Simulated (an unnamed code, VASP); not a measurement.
## LiCl: VASP beside the unnamed code

One calculation is typed for both programs; each brings its own data sets. How far apart do they land? The cell is taken from a series of runs on this material, whose earlier steps may have relaxed, scaled, displaced or heated it; both programs get it as it stands.

Main program and level: unnamed code; plane waves, with VASP 6.6.1 beside it; PBEsol.

## Step 1: The structure

It takes space group Fm-3m (No. 225, cubic). The conventional cell has a = 5.063 Å, b = 5.063 Å, c = 5.063 Å, α = 90.00°, β = 90.00°, γ = 90.00°. Nearest to Li lie 6 Cl at 2.53 Å. Nearest to Cl lie 6 Li at 2.53 Å. Farther neighbours and most contacts between anions are not listed.

## Step 2: VASP: dielectric response, PBEsol

The response to a field tests empty states and converges slowly with the mesh.

Lines of VASP's logs that name or quote its potential files are left out.

INCAR

```
SYSTEM = LiCl
ALGO = Normal ; EDIFF = 1E-8
ENCUT = 520 ; GGA = PS
ISIF = 2 ; ISMEAR = 0
LASPH = .True. ; LCHARG = .False.
LEPSILON = .True. ; LREAL = .False.
LWAVE = .False. ; NELM = 60
PREC = Accurate ; SIGMA = 0.01
```

POSCAR

```
LiCl
1.0
    0.0000000000      2.5313852836      2.5313852836
    2.5313852836      0.0000000000      2.5313852836
    2.5313852836      2.5313852836      0.0000000000
Li Cl
1 1
Direct
    0.0000000000      0.0000000000      0.0000000000
    0.5000000000      0.5000000000      0.5000000000
```

KPOINTS

```
k-points
0
Gamma
  8 8 8
  0 0 0
```

PAW data sets: Li_sv and Cl (PBE family, release 64).

Command:

```console
$ mpirun -np 1 vasp_std > vasp.out
```

Numbers of over 12 decimals in the logs are rounded to 6 here.

Log:

```text
[banner, memory and clock lines left out]
POSCAR found type information on POSCAR LiCl
 POSCAR found :  2 types and       2 ions
|                                                                             |
|                                                                             |
|     You enforced a specific xc type in the INCAR file but a different       |
|     [... a line on the potential file left out ...]
|     I HOPE YOU KNOW WHAT YOU ARE DOING!                                     |
|                                                                             |

 LDA part: xc-table for (Slater+PW92), standard interpolation
 POSCAR, INCAR and KPOINTS ok, starting setup
 FFT: planning ... GRIDC
 FFT: planning ... GRID_SOFT
 FFT: planning ... GRID
 WAVECAR not read
 entering main loop
N       E                     dE             d eps       ncg     rms          rms(c)
DAV:   1     0.441281590203E+02    0.44128E+02   -0.42095E+03   522   0.102E+03
DAV:   2    -0.591219519821E+01   -0.50040E+02   -0.47129E+02   701   0.162E+02
DAV:   3    -0.765471671836E+01   -0.17425E+01   -0.17411E+01   651   0.363E+01
DAV:   4    -0.769072832425E+01   -0.36012E-01   -0.35942E-01   822   0.530E+00
DAV:   5    -0.769133358094E+01   -0.60526E-03   -0.60525E-03   689   0.496E-01    0.234E+00
DAV:   6    -0.763848650259E+01    0.52847E-01   -0.11692E-01   594   0.198E+00    0.159E+00
DAV:   7    -0.763723138404E+01    0.12551E-02   -0.40165E-02   767   0.130E+00    0.755E-01
DAV:   8    -0.763910505028E+01   -0.18737E-02   -0.51695E-03   660   0.603E-01    0.106E-01
DAV:   9    -0.763909956840E+01    0.54819E-05   -0.17491E-04   686   0.117E-01    0.349E-02
DAV:  10    -0.763912677037E+01   -0.27202E-04   -0.44110E-05   567   0.619E-02    0.207E-02
[... 160 further cycles ...]
RMM:  11    -0.207809426852E+00   -0.17045E-04    0.42773E-04  2419   0.616E-03    0.416E-03
RMM:  12    -0.207805923930E+00    0.35029E-05    0.15379E-04  2491   0.260E-03    0.638E-03
RMM:  13    -0.207822255260E+00   -0.16331E-04    0.48230E-05  2207   0.174E-03    0.129E-03
RMM:  14    -0.207827195805E+00   -0.49405E-05    0.11592E-05  2281   0.121E-03    0.174E-03
RMM:  15    -0.207824492814E+00    0.27030E-05    0.28313E-06  2397   0.537E-04    0.188E-03
RMM:  16    -0.207818842329E+00    0.56505E-05    0.64842E-07  2133   0.239E-04    0.649E-04
RMM:  17    -0.207818039728E+00    0.80260E-06    0.25992E-07  1926   0.117E-04    0.288E-04
RMM:  18    -0.207818055571E+00   -0.15843E-07   -0.55305E-08  1694   0.112E-04    0.651E-05
RMM:  19    -0.207817969326E+00    0.86245E-07   -0.68502E-08   820   0.562E-05    0.261E-05
RMM:  20    -0.207817899663E+00    0.69663E-07   -0.39566E-08   684   0.512E-05    0.490E-06
[... lines that VASP prints between these steps are left out ...]
```

From OUTCAR (step 2):

```text
 ion  position               nearest neighbor table
   1  0.000  0.000  0.000-   2 2.53   2 2.53   2 2.53   2 2.53   2 2.53   2 2.53
   2  0.500  0.500  0.500-   1 2.53   1 2.53   1 2.53   1 2.53   1 2.53   1 2.53

----------------------------------------------------------------------------------------

  volume of cell :      32.4418

  direct lattice vectors                    reciprocal lattice vectors
     0.000000000  2.531385284  2.531385284    -0.197520308  0.197520308  0.197520308
     2.531385284  0.000000000  2.531385284     0.197520308 -0.197520308  0.197520308
     2.531385284  2.531385284  0.000000000     0.197520308  0.197520308 -0.197520308

 Following reciprocal coordinates:
            Coordinates               Weight
  0.000000  0.000000  0.000000      1.000000
  0.125000  0.000000  0.000000      8.000000
  0.250000  0.000000  0.000000      8.000000
  0.375000  0.000000  0.000000      8.000000
  0.500000  0.000000  0.000000      4.000000
  0.125000  0.125000  0.000000      6.000000
  0.250000  0.125000  0.000000     24.000000
  0.375000  0.125000  0.000000     24.000000
  0.500000  0.125000  0.000000     24.000000
 -0.375000  0.125000  0.000000     24.000000
 -0.250000  0.125000  0.000000     24.000000
 -0.125000  0.125000  0.000000     12.000000
  0.250000  0.250000  0.000000      6.000000
  0.375000  0.250000  0.000000     24.000000
  0.500000  0.250000  0.000000     24.000000
 -0.375000  0.250000  0.000000     24.000000
 -0.250000  0.250000  0.000000     12.000000
  0.375000  0.375000  0.000000      6.000000
  0.500000  0.375000  0.000000     24.000000
 -0.375000  0.375000  0.000000     12.000000
  0.500000  0.500000  0.000000      3.000000
  0.375000  0.250000  0.125000     24.000000
  0.500000  0.250000  0.125000     48.000000
 -0.375000  0.250000  0.125000     24.000000
 [... further k-points ...]
   k-points           NKPTS =     29   k-points in BZ     NKDIM =     29   number of bands    NBANDS=      9
   number of dos      NEDOS =    301   number of ions     NIONS =      2
[...]
5       0.0325      2.00000
      6       9.3138      0.00000
      7      10.0239      0.00000
      8      10.8508      0.00000
      9      13.0529      0.00000

 [... further k-points ...]

  FORCE on cell =-STRESS in cart. coord.  units (eV):
  Direction    XX          YY          ZZ          XY          YZ          ZX
  --------------------------------------------------------------------------------------
  augment    -1.08700    -1.08700    -1.08700     0.00007     0.00007     0.00007
  -------------------------------------------------------------------------------------
  Total       -0.0079494     -0.0079494     -0.0079494      0.0000000      0.0000000      0.0000000
  in kB       -0.3925887     -0.3925887     -0.3925887      0.0000000      0.0000000      0.0000000
  external PRESSURE =      -0.3925887 kB  Pullay stress =       0.0000000 kB

 VOLUME and BASIS-vectors are now :
 -----------------------------------------------------------------------------
  energy-cutoff  :      520.00
  volume of cell :       32.44
      direct lattice vectors                 reciprocal lattice vectors
     0.000000000  2.531385284  2.531385284    -0.197520308  0.197520308  0.197520308
     2.531385284  0.000000000  2.531385284     0.197520308 -0.197520308  0.197520308
     2.531385284  2.531385284  0.000000000     0.197520308  0.197520308 -0.197520308

 POSITION                                       TOTAL-FORCE (eV/Angst)
 -----------------------------------------------------------------------------------
      0.00000      0.00000      0.00000        -0.000000     -0.000000      0.000000
      2.53139      2.53139      2.53139         0.000000      0.000000      0.000000
 -----------------------------------------------------------------------------------
    total drift:                                0.000000      0.000000      0.000000

 HEAD OF MICROSCOPIC STATIC DIELECTRIC TENSOR (INDEPENDENT PARTICLE, excluding Hartree and local field effects)
 ------------------------------------------------------
           3.395144    -0.000000     0.000000
          -0.000000     3.395144    -0.000000
          -0.000000    -0.000000     3.395144
 ------------------------------------------------------

 Free energy of the ion-electron system (eV)
  ---------------------------------------------------
  PAW double counting   =         0.10963992       -0.10940260
  entropy T*S    EENTRO =         0.00000000
  ---------------------------------------------------
  free energy    TOTEN  =        -0.20781782 eV

  energy without entropy =       -0.20781782

------------------------ aborting loop because EDIFF is reached ----------------------------------------

--------------------------------------- Ionic step        2  -------------------------------------------

--------------------------------------- Ionic step        3  -------------------------------------------

 Free energy of the ion-electron system (eV)
  ---------------------------------------------------
  PAW double counting   =         0.10963974       -0.10940242
  entropy T*S    EENTRO =         0.00000000
  ---------------------------------------------------
  free energy    TOTEN  =        -0.20781790 eV

  energy without entropy =       -0.20781790

 PIEZOELECTRIC TENSOR FIELD DIRECTION 3  (e Angst)
 -----------------------------------------------------------------------------
    -0.00039  0.00000 -0.00000           ( -0.00000  0.00000  0.00000)
     0.00000 -0.00039  0.00000           (  0.00000 -0.00000 -0.00000)
     0.00000 -0.00000 -0.00022           (  0.00000 -0.00000 -0.00000)

 PIEZOELECTRIC TENSOR FIELD DIRECTION 3  (C/m^2)
 -----------------------------------------------------------------------------
    -0.00019  0.00000 -0.00000
     0.00000 -0.00019  0.00000
     0.00000 -0.00000 -0.00011

 MACROSCOPIC STATIC DIELECTRIC TENSOR (including local field effects in DFT)
 ------------------------------------------------------
           3.080972    -0.000000     0.000000
           0.000000     3.080972    -0.000000
          -0.000000     0.000000     3.080972
 ------------------------------------------------------

 PIEZOELECTRIC TENSOR (including local field effects)  for field in x, y, z        (e  Angst)
          XX          YY          ZZ          XY          YZ          ZX
  --------------------------------------------------------------------------------
  x     0.00000     0.00000     0.00000     0.00000     0.00000     0.00000
  y     0.00000     0.00000     0.00000     0.00000     0.00000     0.00000
  z     0.00000     0.00000     0.00000     0.00000     0.00000     0.00000

 PIEZOELECTRIC TENSOR (including local field effects)  for field in x, y, z        (C/m^2)
          XX          YY          ZZ          XY          YZ          ZX
  --------------------------------------------------------------------------------
  x     0.00000     0.00000     0.00000     0.00000     0.00000     0.00000
  y     0.00000     0.00000     0.00000     0.00000     0.00000     0.00000
  z     0.00000     0.00000     0.00000     0.00000     0.00000     0.00000

 BORN EFFECTIVE CHARGES (including local field effects) (in |e|, cummulative output)
 ---------------------------------------------------------------------------------
 ion    1
    1     1.17414     0.00000     0.00000
    2     0.00000     1.17414     0.00000
    3     0.00000     0.00000     1.17414
 ion    2
    1    -1.17414     0.00000     0.00000
    2     0.00000    -1.17414     0.00000
    3     0.00000     0.00000    -1.17414
```

Energies printed during the response cycles are not total energies of the cell.

## Step 3: unnamed code: dielectric response, PBEsol

The unnamed code runs on its PAW soft_1 files.

The same cell, functional and mesh now go to the unnamed code, which takes its cutoff from its data sets.

input.yaml

```yaml
crystal:
  lattice:
    - [0.0, 2.5313852836, 2.5313852836]
    - [2.5313852836, 0.0, 2.5313852836]
    - [2.5313852836, 2.5313852836, 0.0]
  atoms:
    - { symbol: Li, position: [0.0, 0.0, 0.0] }
    - { symbol: Cl, position: [0.5, 0.5, 0.5] }
kpoints:
  mp_grid: { grid: [8, 8, 8] }
scf:
  occupations: { method: fixed }
hamiltonian:
  xc: pbesol
  pseudopotentials: { kind: paw, paw: { folder: soft_1 }, xc_functional: pbe }
dielectric: {}
```

Command:

```console
$ dft run input.yaml --threads 4 --pin off --max-ram 8192MiB --backend cpu --events-out ev --progress --plain --runs-dir out
```

Log:

```text
Engine: dft, x86_64-unknown-linux-gnu
Pseudopotentials: kind: paw
Pseudopotential: Li, paw, valence charge 3, recommended cutoff 420 eV (normal), soft_1/Li.paw
Pseudopotential: Cl, paw, valence charge 7, recommended cutoff 420 eV (normal), soft_1/Cl.paw
Functional definition: PBEsol
  exchange = pbesol_x
  correlation = pbesol_c
Crystal: 2 atoms, lattice volume = 32.442 Å³
Basis set: ecut = 420 eV, 609 PW (Γ), exchange–correlation on 48×48×48 points (8 copies of the dense FFT grid, shifted against one another)
Bands: 9, of which v1, the nominal top of the filled ones, is band 5 counted from 1 (4 counted from 0)
Symmetry: 48 space group operations
k-points: 59 of 512 (irreducible under 8 space group operations, time reversal used)
Non-local potential: Li, projectors of the file, l = 0: 3, l = 1: 2, l = 2: 1
Non-local potential: Cl, projectors of the file, l = 0: 2, l = 1: 2, l = 2: 1
PAW form: soft (Blöchl's): semilocal exchange-correlation on the pseudo side does not see the compensation charge
PAW frozen core: Cl, regenerated for the run's functional, and the local potential with it (the file was generated under x = pbe(κ = 0.804, μ = 0.219515), c = pbe(β = 0.066725))
PAW one-centre angular grid: Li, 110 points (default); XC on 64 Gauss nodes
PAW one-centre angular grid: Cl, 110 points (default); XC on 64 Gauss nodes
Initial density: superposition of atomic densities (chi_scale 0.1, normalization cell, long waves kept (reshape's long-wave potential 0.00 eV rms))
Initial wavefunctions: pseudopotential atomic-orbital guess
Functional: x = pbesol(κ = 0.804, μ = 0.123457), c = pbesol(β = 0.046)
SCF iter   1: F=—  HF=-1267.479424 eV  |F-HF|=—  |Δ(HF+E_count)|=         —  Δρ=2.89e-2  dr2=2.01e-1  ethr=3.10e-3  ⟨swp⟩=5.6  Hψ=3523  notcnv=0  defer=102
preconditioner: auto → none  [insulator: Δε(μ)=5.960 eV  Ē_g=13.866 eV  n_scr=8 (ndim 8)  ℏωp=18.4 eV  f_vac=0.000  ε∞_Penn≈2.8]
SCF iter   2: F=—  HF=-1267.475806 eV  |F-HF|=—  |Δ(HF+E_count)|=   3.62e-3  Δρ=1.33e-2  dr2=3.85e-2  ethr=2.01e-3  ⟨swp⟩=2.3  Hψ=1160  notcnv=0  defer=101
SCF iter   3: F=—  HF=-1267.481669 eV  |F-HF|=—  |Δ(HF+E_count)|=   5.86e-3  Δρ=2.56e-3  dr2=1.52e-3  ethr=3.85e-4  ⟨swp⟩=3.0  Hψ=925  notcnv=0  defer=104
SCF iter   4: F=—  HF=-1267.481797 eV  |F-HF|=—  |Δ(HF+E_count)|=   1.29e-4  Δρ=3.71e-4  dr2=4.39e-5  ethr=1.52e-5  ⟨swp⟩=3.3  Hψ=934  notcnv=0  defer=115
SCF iter   5: F=—  HF=-1267.481832 eV  |F-HF|=—  |Δ(HF+E_count)|=   3.48e-5  Δρ=5.76e-5  dr2=1.35e-6  ethr=4.39e-7  ⟨swp⟩=2.0  Hψ=725  notcnv=0  defer=111
SCF iter   6: F=—  HF=-1267.481832 eV  |F-HF|=—  |Δ(HF+E_count)|=   5.81e-7  Δρ=6.17e-6  dr2=1.25e-8  ethr=1.35e-8  ⟨swp⟩=2.4  Hψ=732  notcnv=0  defer=2
SCF iter   7: F=-1267.481832 eV  HF=-1267.481832 eV  |F-HF|=1.82e-11  |Δ(HF+E_count)|=  6.48e-10  Δρ=3.63e-7  dr2=1.41e-11  ethr=1.00e-12  ⟨swp⟩=4.1  Hψ=3036  notcnv=0
SCF 1 converged in 7 iterations: F = -1267.481832 eV  dr2 = 1.41e-11
  greatest PAW one-centre occupation: 0.999 electrons in one spin orbital (limit 2), on the Li atom at site 0 (counted from 0), in its partial waves of l = 0
DFPT response loops at Γ: preconditioner auto → none (the input reference at scf.mixing.eps_inf says where Resta's filter doesn't serve); β = 0.50; Broyden in place of MSR1
SCF converged after 7 iterations
Free energy (F): -1267.481832 eV
Harris-Foulkes:  -1267.481832 eV  (|F-HF|=1.82e-11)
Internal energy: -1267.481832 eV  (E = F + TS)
E sigma→0 (E₀):  -1267.481832 eV
Fermi energy:    1.980518 eV
--- Per-component energies (eV) ---
  E_band       = -99.833206
  E_kinetic    = 169.771379
  E_local      = -318.255444  (includes V_loc(G=0)·N_el)
  E_nonlocal   = 12.064877
  E_hartree    = 92.494101
  E_xc         = -115.995089
  E_vxc        = -128.554846  (∫ρ·V_xc dr)
  E_paw        = -664.381508  (= ΣΔE_a)
  E_vpaw       = -19.847775  (= ΣTr[D̂ρ^β])
  E_aug_tail   = 0.000372  (compensation charges beyond the density's cutoff)
  E_ewald      = -443.258952
  E_core_change = 0.078432  (= ΣΔE_core)
  E_smearing   = -0.000000  (= −TS)
  E_closure    = 0.000000  (closes the sum)
  Σ components = -1267.481832   (vs F -1267.481832, Δ=0.00e0)
--- Band table (eV; the first three rows and the last of 59) ---
  k-point 0: bands = ["-40.7928", "-11.5550", "1.9805", "1.9805", "1.9805", "8.3387", "13.6538", "13.6538", "13.6538"]
  k-point 1: bands = ["-40.7923", "-11.4717", "1.4098", "1.9355", "1.9355", "8.8093", "12.9219", "13.6141", "13.6141"]
  k-point 2: bands = ["-40.7910", "-11.2582", "0.2737", "1.8332", "1.8332", "9.1457", "12.5201", "12.5201", "12.9149"]
  k-point 58: bands = ["-40.7880", "-10.6511", "-0.3327", "-0.3327", "0.8299", "11.5095", "12.0548", "12.3138", "12.3138"]
--- Dielectric response (ions clamped): 1 representative field direction + reference, on 59 of 512 k-points (Σ response iterations 6) ---
  k mesh reduced under 8 symmetry operations, with k and −k counted as one. Each operation leaves every solved perturbation unchanged. A smaller set is not considered because the run solves the response to a homogeneous field
  ε∞ (high-frequency dielectric tensor):
        3.068868    -0.000000     0.000000
        0.000000     3.068868    -0.000000
        0.000000     0.000000     3.068868
  Born effective charges Z* (e; rows j = field, columns β = displacement):
    site 0:
         1.17326    0.00000    0.00000
        -0.00000    1.17326    0.00000
         0.00000    0.00000    1.17326
    site 1:
        -1.17326   -0.00000    0.00000
         0.00000   -1.17326   -0.00000
         0.00000   -0.00000   -1.17326
  Z* charge neutrality: 1.870e-5 e pre-enforcement
  k-mesh period / interband length: 28.6 Å / 1.30 Å = 21.97 at k = (0.0000, 0.0000, -0.5000), direct gap 6.859 eV — 14 or more, which is no proof of convergence
```

Elapsed: 0.83 s, on 4 threads of Intel Xeon Platinum 8559C (Emerald Rapids), shared host; peak memory 0.37 GiB.

The column dr2 measures how far the density is from self-consistency, as an energy; F and HF (Harris–Foulkes) agree once it is small.

## Step 4: Differences

Known differences besides the potentials themselves: fixed occupations in the unnamed code, narrow Gaussian smearing in VASP; the cutoff is 420 eV in the unnamed code and 520 eV in VASP; the unnamed code makes its cores anew for this functional, VASP keeps those of its PBE data sets. Total energies have different zeros and are not compared.

Both answers:

```
quantity  unnamed  VASP  difference
   ε∞ xx    3.07  3.08     -0.39 %
   ε∞ yy    3.07  3.08     -0.39 %
   ε∞ zz    3.07  3.08     -0.39 %
```

## Step 5: What came out

- difference in ε∞ xx (dielectric response, PBEsol): -0.39 %

**Reading.** The difference in ε∞ xx is -0.39 % (dielectric response, PBEsol), within the 5 % picked in this series as the mark of a large difference. How closely two codes agree says nothing of how well the functional describes the real material.

[Lines on the potential files, build, host, timing and source positions are cut from VASP's logs without a mark.]

[Logs are printed without paths, hosts, clocks, repeated set-up lines and the standing remarks that a program may print on its own settings, such as how far it seeks lower states.]

[Hosts, paths, dates, database ids (printed as entryN), source tags and the programs' standing remarks are cut or masked in the printed files.]

[VASP runs that did not converge can be left out without a line of their own.]
